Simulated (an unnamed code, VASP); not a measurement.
# Cross-check of Sc5BC3 between VASP and the unnamed code, part 2 of 2

Wanted: the spread between two codes on one cell, functional and k mesh. The cell is invented: other elements were put on sites of a known structure type. It may not be a known or stable phase.

VASP 6.6.1 and the unnamed code.

So far: Starting point; the unnamed code: relaxation of cell and atoms, PBEsol.

## Step 3: VASP: relaxation of cell and atoms, PBEsol

Level of this step: PBEsol; plane waves and PAW (Sc_sv, B, C); invented cell (VASP).

The same cell, functional, mesh and smearing now go to VASP, with its own data sets and cutoff.

Lines of VASP's logs that name or quote its potential files are left out.

Input file INCAR:

```
SYSTEM = Sc5BC3
PREC = Accurate
ENCUT = 520
EDIFF = 1E-06
NELM = 120
ISMEAR = 0
SIGMA = 0.1
LREAL = .FALSE.
ALGO = Fast
GGA = PS
NBANDS = 44
LORBIT = 11
LWAVE = .FALSE.
LCHARG = .FALSE.
KPAR = 4
IBRION = 2
NSW = 40
ISIF = 3
EDIFFG = -0.02
POTIM = 0.4
MAXMIX = 40
```

Input file POSCAR:

```
Sc5BC3
1.0
    6.2282169600      0.0000000000      0.0000000000
   -3.1141084800      5.3937941000      0.0000000000
    0.0000000000      0.0000000000      3.8299425700
Sc B C
5 1 3
Direct
    0.2364990000      0.0000000000      0.0000000000
    0.0000000000      0.2364990000      0.0000000000
    0.6666666700      0.3333333300      0.0000000000
    0.3333333300      0.6666666700      0.0000000000
    0.7635010000      0.7635010000      0.0000000000
    0.0000000000      0.0000000000      0.5000000000
    0.5930799200      0.0000000000      0.5000000000
    0.4069200800      0.4069200800      0.5000000000
    0.0000000000      0.5930799200      0.5000000000
```

Input file KPOINTS:

```
Automatic mesh
0
Gamma
4 4 5
0 0 0
```

Potentials, in the order of the species: Sc_sv, B and C (PBE family, release 64).

Command:

```bash
mpirun -np 4 vasp_std
```

Numbers of over 12 decimals in the logs are rounded to 6 here.

Log:

```text
[banner, memory and clock lines left out]
running    4 mpi-ranks, on    1 nodes
 distrk:  each k-point on    1 cores,    4 groups
 distr:  one band on    1 cores,    1 groups

 POSCAR found type information on POSCAR ScB C
 POSCAR found :  3 types and       9 ions
|                                                                             |
|               ----> ADVICE to this user running VASP <----                  |
|                                                                             |
|     You enforced a specific xc type in the INCAR file but a different       |
|     [... a line on the potential file left out ...]
|     I HOPE YOU KNOW WHAT YOU ARE DOING!                                     |
|                                                                             |

 LDA part: xc-table for (Slater+PW92), standard interpolation
 POSCAR, INCAR and KPOINTS ok, starting setup
 FFT: planning ... GRIDC
 FFT: planning ... GRID_SOFT
 FFT: planning ... GRID
 WAVECAR not read
 entering main loop
       N       E                     dE             d eps       ncg     rms          rms(c)
DAV:   1     0.132839009993E+04    0.13284E+04   -0.31529E+04  1056   0.173E+03
DAV:   2     0.841155450339E+02   -0.12443E+04   -0.12302E+04  1408   0.748E+02
DAV:   3    -0.547083674427E+02   -0.13882E+03   -0.13517E+03  1776   0.308E+02
DAV:   4    -0.658855919424E+02   -0.11177E+02   -0.10828E+02  1752   0.658E+01
DAV:   5    -0.665614705190E+02   -0.67588E+00   -0.66346E+00  1736   0.174E+01    0.219E+01
RMM:   6    -0.605073932832E+02    0.60541E+01   -0.62223E+01  1297   0.423E+01    0.121E+01
RMM:   7    -0.572368019705E+02    0.32706E+01   -0.92843E+00  1227   0.219E+01    0.722E+00
RMM:   8    -0.571429597595E+02    0.93842E-01   -0.24504E+00  1476   0.682E+00    0.432E+00
RMM:   9    -0.571300733653E+02    0.12886E-01   -0.95569E-01  1419   0.534E+00    0.113E+00
RMM:  10    -0.571372190252E+02   -0.71457E-02   -0.36045E-01  1395   0.256E+00    0.412E-01
RMM:  11    -0.571500506034E+02   -0.12832E-01   -0.14290E-01  1476   0.115E+00    0.388E-01
RMM:  12    -0.571545154187E+02   -0.44648E-02   -0.60967E-02  1466   0.723E-01    0.129E-01
RMM:  13    -0.571576556773E+02   -0.31403E-02   -0.33783E-02  1541   0.353E-01    0.610E-02
RMM:  14    -0.571595964197E+02   -0.19407E-02   -0.19961E-02  1453   0.206E-01    0.183E-02
[...]
RMM:  34    -0.571634797354E+02   -0.38572E-05   -0.39752E-05   717   0.609E-03    0.225E-03
RMM:  35    -0.571634828822E+02   -0.31468E-05   -0.31305E-05   713   0.526E-03    0.145E-03
RMM:  36    -0.571634855189E+02   -0.26367E-05   -0.26207E-05   512   0.383E-03    0.194E-03
RMM:  37    -0.571634875997E+02   -0.20809E-05   -0.20785E-05   562   0.318E-03    0.153E-03
RMM:  38    -0.571634893602E+02   -0.17604E-05   -0.17483E-05   664   0.368E-03    0.209E-03
RMM:  39    -0.571634907952E+02   -0.14351E-05   -0.14023E-05   588   0.319E-03    0.172E-03
RMM:  40    -0.571634920148E+02   -0.12196E-05   -0.11770E-05   530   0.336E-03    0.213E-03
RMM:  41    -0.571634929888E+02   -0.97402E-06   -0.95005E-06   567   0.276E-03
[...]
search vector abs. value=  0.867E+00
 bond charge predicted
       N       E                     dE             d eps       ncg     rms          rms(c)
DAV:   1    -0.644259928122E+02   -0.20143E+00   -0.54970E+01  1456   0.736E+01    0.374E+00
RMM:   2    -0.655411488985E+02   -0.11152E+01   -0.52844E+00  1421   0.135E+01    0.641E+00
RMM:   3    -0.644692628869E+02    0.10719E+01   -0.78733E-01  1253   0.878E+00    0.334E+00
RMM:   4    -0.643754732280E+02    0.93790E-01   -0.60361E-01  1391   0.357E+00    0.215E+00
RMM:   5    -0.644686021012E+02   -0.93129E-01   -0.26274E+00  1515   0.530E+00    0.205E+00
RMM:   6    -0.644383301546E+02    0.30272E-01   -0.14806E-01  1410   0.169E+00    0.193E+00
RMM:   7    -0.643456652247E+02    0.92665E-01   -0.12412E-01  1348   0.151E+00    0.842E-01
RMM:   8    -0.643339697706E+02    0.11695E-01   -0.13131E-01  1359   0.110E+00    0.121E-01
RMM:   9    -0.643343051769E+02   -0.33541E-03   -0.65373E-03  1424   0.369E-01    0.874E-02
RMM:  10    -0.643344687483E+02   -0.16357E-03   -0.34890E-03  1463   0.184E-01    0.499E-02
RMM:  11    -0.643344686797E+02    0.68621E-07   -0.51344E-04  1283   0.892E-02    0.330E-02
RMM:  12    -0.643345461083E+02   -0.77429E-04   -0.10899E-03  1308   0.112E-01    0.473E-02
RMM:  13    -0.643345081133E+02    0.37995E-04   -0.12029E-04  1181   0.590E-02    0.324E-02
RMM:  14    -0.643344878673E+02    0.20246E-04   -0.14010E-04  1163   0.494E-02    0.387E-03
RMM:  15    -0.643344899081E+02   -0.20408E-05   -0.26545E-05   986   0.235E-02    0.474E-03
RMM:  16    -0.643344902493E+02   -0.34115E-06   -0.64449E-06   779   0.132E-02
  20 F= -.64334490E+02 E0= -.64321622E+02  d E =-.109931E+00
[...]
21 F= -.64400086E+02 E0= -.64386659E+02  d E =-.175527E+00
[...]
22 F= -.64400480E+02 E0= -.64386866E+02  d E =-.175920E+00
[...]
23 F= -.64407677E+02 E0= -.64395240E+02  d E =-.719672E-02
[...]
24 F= -.64408639E+02 E0= -.64396258E+02  d E =-.815914E-02
[...]
25 F= -.64408644E+02 E0= -.64396252E+02  d E =-.816412E-02
 curvature:  -2.44 expect dE=-0.117E-02 dE for cont linesearch -0.521E-07
 trial: gam= 0.02658 g(F)=  0.103E-03 g(S)=  0.376E-03 ort =-0.260E-04 (trialstep = 0.116E+01)
 search vector abs. value=  0.500E-03
 bond charge predicted
       N       E                     dE             d eps       ncg     rms          rms(c)
DAV:   1    -0.644113624577E+02   -0.27191E-02   -0.11723E-01  1484   0.379E+00    0.437E-01
RMM:   2    -0.644104835833E+02    0.87887E-03   -0.30149E-02  1117   0.180E+00    0.267E-01
RMM:   3    -0.644102245927E+02    0.25899E-03   -0.10512E-02  1288   0.641E-01    0.200E-01
RMM:   4    -0.644094795207E+02    0.74507E-03   -0.13559E-03  1297   0.289E-01    0.172E-01
RMM:   5    -0.644088066294E+02    0.67289E-03   -0.21955E-03  1291   0.327E-01    0.495E-02
RMM:   6    -0.644088156089E+02   -0.89795E-05   -0.52287E-04  1330   0.130E-01    0.230E-02
RMM:   7    -0.644088190158E+02   -0.34069E-05   -0.14985E-04  1277   0.683E-02    0.182E-02
RMM:   8    -0.644088208895E+02   -0.18737E-05   -0.55726E-05  1165   0.627E-02    0.253E-02
RMM:   9    -0.644088128812E+02    0.80083E-05   -0.83821E-06   879   0.319E-02    0.174E-02
RMM:  10    -0.644088094402E+02    0.34410E-05   -0.11928E-05  1056   0.251E-02    0.779E-03
RMM:  11    -0.644088089901E+02    0.45005E-06   -0.34875E-06   754   0.136E-02
  26 F= -.64408809E+02 E0= -.64396417E+02  d E =-.165046E-03
 trial-energy change:   -0.000165  1 .order   -0.000162   -0.000555    0.000230
 step:   0.8200(harm=  0.8200)  dis= 0.00096  next Energy=   -64.408840 (dE=-0.196E-03)
 reached required accuracy - stopping structural energy minimisation
```

From OUTCAR (step 3):

```text
ion  position               nearest neighbor table
   1  0.236  0.000  0.000-   6 2.42   6 2.42   4 2.43   3 2.43   2 2.55   5 2.55
   2  0.000  0.236  0.000-   6 2.42   6 2.42   3 2.43   4 2.43   5 2.55   1 2.55
   3  0.667  0.333  0.000-   2 2.43   1 2.43   5 2.43   7 2.69   7 2.69   9 2.69   9 2.69   8 2.69
                             8 2.69
   4  0.333  0.667  0.000-   1 2.43   2 2.43   5 2.43   9 2.69   9 2.69   7 2.69   7 2.69   8 2.69
                             8 2.69
   5  0.764  0.764  0.000-   6 2.42   6 2.42   3 2.43   4 2.43   2 2.55   1 2.55
   6  0.000  0.000  0.500-   2 2.42   5 2.42   2 2.42   5 2.42   1 2.42   1 2.42
   7  0.593  0.000  0.500-   3 2.69   3 2.69   4 2.69   4 2.69
   8  0.407  0.407  0.500-   4 2.69   4 2.69   3 2.69   3 2.69
   9  0.000  0.593  0.500-   4 2.69   4 2.69   3 2.69   3 2.69

  LATTYP: Found a hexagonal cell.
 ALAT       =     6.2282169600
 C/A-ratio  =     0.6149340324

 Subroutine GETGRP returns: Found 12 space group operations
 (whereof 12 operations were pure point group operations)

The static configuration has the point symmetry D_3h.

 Found     12 irreducible k-points:

   k-points           NKPTS =     12   k-points in BZ     NKDIM =     12   number of bands    NBANDS=     44

   dimension x,y,z NGX =    48 NGY =   48 NGZ =   28
   dimension x,y,z NGXF=    96 NGYF=   96 NGZF=   56

   ENCUT  =  520.0 eV  38.22 Ry    6.18 a.u.  11.58 11.58  7.12*2*pi/ulx,y,z

   NELECT =      70.0000    total number of electrons

 k-points in reciprocal lattice and weights: Automatic mesh
   0.00000000  0.00000000  0.00000000       0.013
   0.25000000  0.00000000  0.00000000       0.075
   0.50000000  0.00000000  0.00000000       0.038
   0.25000000  0.25000000  0.00000000       0.075
   0.00000000  0.00000000  0.20000000       0.025
   0.25000000  0.00000000  0.20000000       0.150
   0.50000000  0.00000000  0.20000000       0.075
   0.25000000  0.25000000  0.20000000       0.150
   0.00000000  0.00000000  0.40000000       0.025
   0.25000000  0.00000000  0.40000000       0.150
   0.50000000  0.00000000  0.40000000       0.075
   0.25000000  0.25000000  0.40000000       0.150

 average (electrostatic) potential at core
       1 -45.1830       2 -45.1830       3 -45.8362       4 -45.8362       5 -45.1830
       6 -25.9439       7 -49.6092       8 -49.6092       9 -49.6092

 E-fermi :   4.8909

 k-point     1 :       0.0000    0.0000    0.0000
  band No.  band energies     occupation
    ...
     29       3.3183      2.00000
     30       3.3183      2.00000
     31       4.5082      2.00000
     32       4.5883      1.99998
     33       4.5883      1.99998
     34       5.0242      0.05946
     35       5.0903      0.00481
     36       5.0903      0.00481
     37       5.1201      0.00119
     38       5.4537      0.00000
    ...

 k-point     2 :       0.2500    0.0000    0.0000
  band No.  band energies     occupation
    ...
     30       3.3663      2.00000
     31       3.8303      2.00000
     32       4.4331      2.00000
     33       4.7882      1.85354
     34       4.8508      1.42990
     35       5.1679      0.00009
     36       5.1700      0.00008
     37       5.2236      0.00000
     38       5.3767      0.00000
     39       5.4568      0.00000
    ...

 k-point     3 :       0.5000    0.0000    0.0000
  band No.  band energies     occupation
    ...
     29       2.6825      2.00000
     30       3.2747      2.00000
     31       3.5548      2.00000
     32       4.2415      2.00000
     33       4.6861      1.99623
     34       4.9409      0.47972
     35       5.1556      0.00018
     36       5.1933      0.00002
     37       5.2569      0.00000
     38       5.3927      0.00000
    ...

  Total       -0.0993142     -0.0993142     -0.0709526     -0.0000000     -0.0000000      0.0000000
  in kB       -1.2252740     -1.2252740     -0.8753666     -0.0000000     -0.0000000      0.0000000
  external PRESSURE =      -1.1086382 kB  Pullay stress =       0.0000000 kB

  energy-cutoff  :      520.00
  volume of cell :      129.86
      direct lattice vectors                 reciprocal lattice vectors
     7.166392865 -0.000000000 -0.000000000     0.139540215  0.080563581 -0.000000000
    -3.583196433  6.206278264  0.000000000     0.000000000  0.161127161  0.000000000
     0.000000000 -0.000000000  2.919826179     0.000000000 -0.000000000  0.342486141

 POSITION                                       TOTAL-FORCE (eV/Angst)
 -----------------------------------------------------------------------------------
      1.72861      0.00000     -0.00000        -0.001753      0.000000      0.000000
     -0.86431      1.49702      0.00000         0.000877     -0.001519     -0.000000
      3.58320      2.06876      2.91983        -0.000000      0.000000     -0.000000
     -0.00000      4.13752      2.91983        -0.000000     -0.000000     -0.000000
      2.71889      4.70926      0.00000         0.000877      0.001519      0.000000
      0.00000      0.00000      1.45991        -0.000000      0.000000     -0.000000
      3.56238      0.00000      1.45991        -0.006477      0.000000      0.000000
      1.80201      3.12116      1.45991         0.003238      0.005609      0.000000
     -1.78119      3.08511      1.45991         0.003238     -0.005609     -0.000000
 -----------------------------------------------------------------------------------
    total drift:                               -0.000001     -0.000001      0.000000

  FREE ENERGIE OF THE ION-ELECTRON SYSTEM (eV)
  ---------------------------------------------------
  free  energy   TOTEN  =       -64.4088089901 eV

  energy  without entropy=      -64.3840254693  energy(sigma->0) =      -64.39641723

 reached required accuracy - stopping structural energy minimisation

 total charge
# of ion       s       p       d       tot
------------------------------------------
    1        2.263   6.213   1.256   9.732
    2        2.263   6.213   1.256   9.732
    3        2.220   6.157   1.141   9.518
    4        2.220   6.157   1.141   9.518
    5        2.263   6.213   1.256   9.732
    6        0.785   1.151   0.000   1.937
    7        0.889   1.310   0.000   2.198
    8        0.889   1.310   0.000   2.198
    9        0.889   1.310   0.000   2.198
--------------------------------------------------
tot         14.681  36.033   6.049  56.763

[... 3 further parts left out ...]
```

CONTCAR:

```
Sc5BC3
   1.00000000000000
     7.1663928654518774   -0.0000000000000000   -0.0000000000000000
    -3.5831964327259387    6.2062782637053857    0.0000000000000000
     0.0000000000000000   -0.0000000000000000    2.9198261791349833
  Sc              B               C
     5     1     3
Direct
     0.2412110821770431    0.0000000000000000    0.0000000000000000
     0.0000000000010307    0.2412110821791050    0.0000000000000000
     0.6666666699999979    0.3333333300000021    1.0000000000000000
     0.3333333300000021    0.6666666699999979    1.0000000000000000
     0.7587889178219260    0.7587889178208953    0.0000000000000000
     0.0000000000000000    0.0000000000000000    0.5000000000000000
     0.4970955974544423    0.0000000000000000    0.5000000000000000
     0.5029044025438545    0.5029044025421513    0.5000000000000000
     0.0000000000017032    0.4970955974578489    0.5000000000000000
```

The run keeps the 12 symmetry operations of its start, so it cannot find a distortion of lower symmetry.

## Step 4: Side by side

Known differences besides the potentials themselves: both relaxations stop at a tolerance, which leaves soft axes loose, and VASP keeps its plane-wave basis; the cutoff is 420 eV in the unnamed code and 520 eV in VASP; the unnamed code makes its cores anew for this functional, VASP keeps those of its PBE data sets; VASP leaves aspherical gradient terms in its spheres out (LASPH is not set), the unnamed code keeps them; the unnamed code adds a Pulay correction to the stress that steers its cell, VASP none. Total energies have different zeros and are not compared.

Both answers:

| quantity | unnamed code | VASP | difference |
| --- | --- | --- | --- |
| volume (Å³) | 129.83 | 129.86 | -0.03 % |
| edge a after relaxation, in the typed setting (Å) | 7.169 | 7.166 | +0.04 % |
| edge c after relaxation, in the typed setting (Å) | 2.917 | 2.920 | -0.11 % |

The walks stopped with 0.02 GPa left in the unnamed code and -0.11 GPa in VASP; each walk ends within a tolerance, so the volume difference is uncertain by about these residues over the bulk modulus, most in soft cells.

## Step 5: What came out

| Item | Value |
| --- | --- |
| difference in edge c after relaxation, in the typed setting (relaxation of cell and atoms, PBEsol) | -0.11 % |

In words: The difference in edge c after relaxation, in the typed setting is -0.11 % (relaxation of cell and atoms, PBEsol), within the 1.2 % picked in this series as the mark of a large difference, as far as the stopping tolerances let one tell. Such differences can come from data sets, numerical settings and the points named under the comparisons, not from the functional's error against experiment.

[Lines on the potential files, build, host, timing and source positions are cut from VASP's logs without a mark.]

[Logs are printed without paths, hosts, clocks, repeated set-up lines and the standing remarks that a program may print on its own settings, such as how far it seeks lower states.]

[Hosts, paths, dates, database ids (printed as entryN), source tags and the programs' standing remarks are cut or masked in the printed files.]
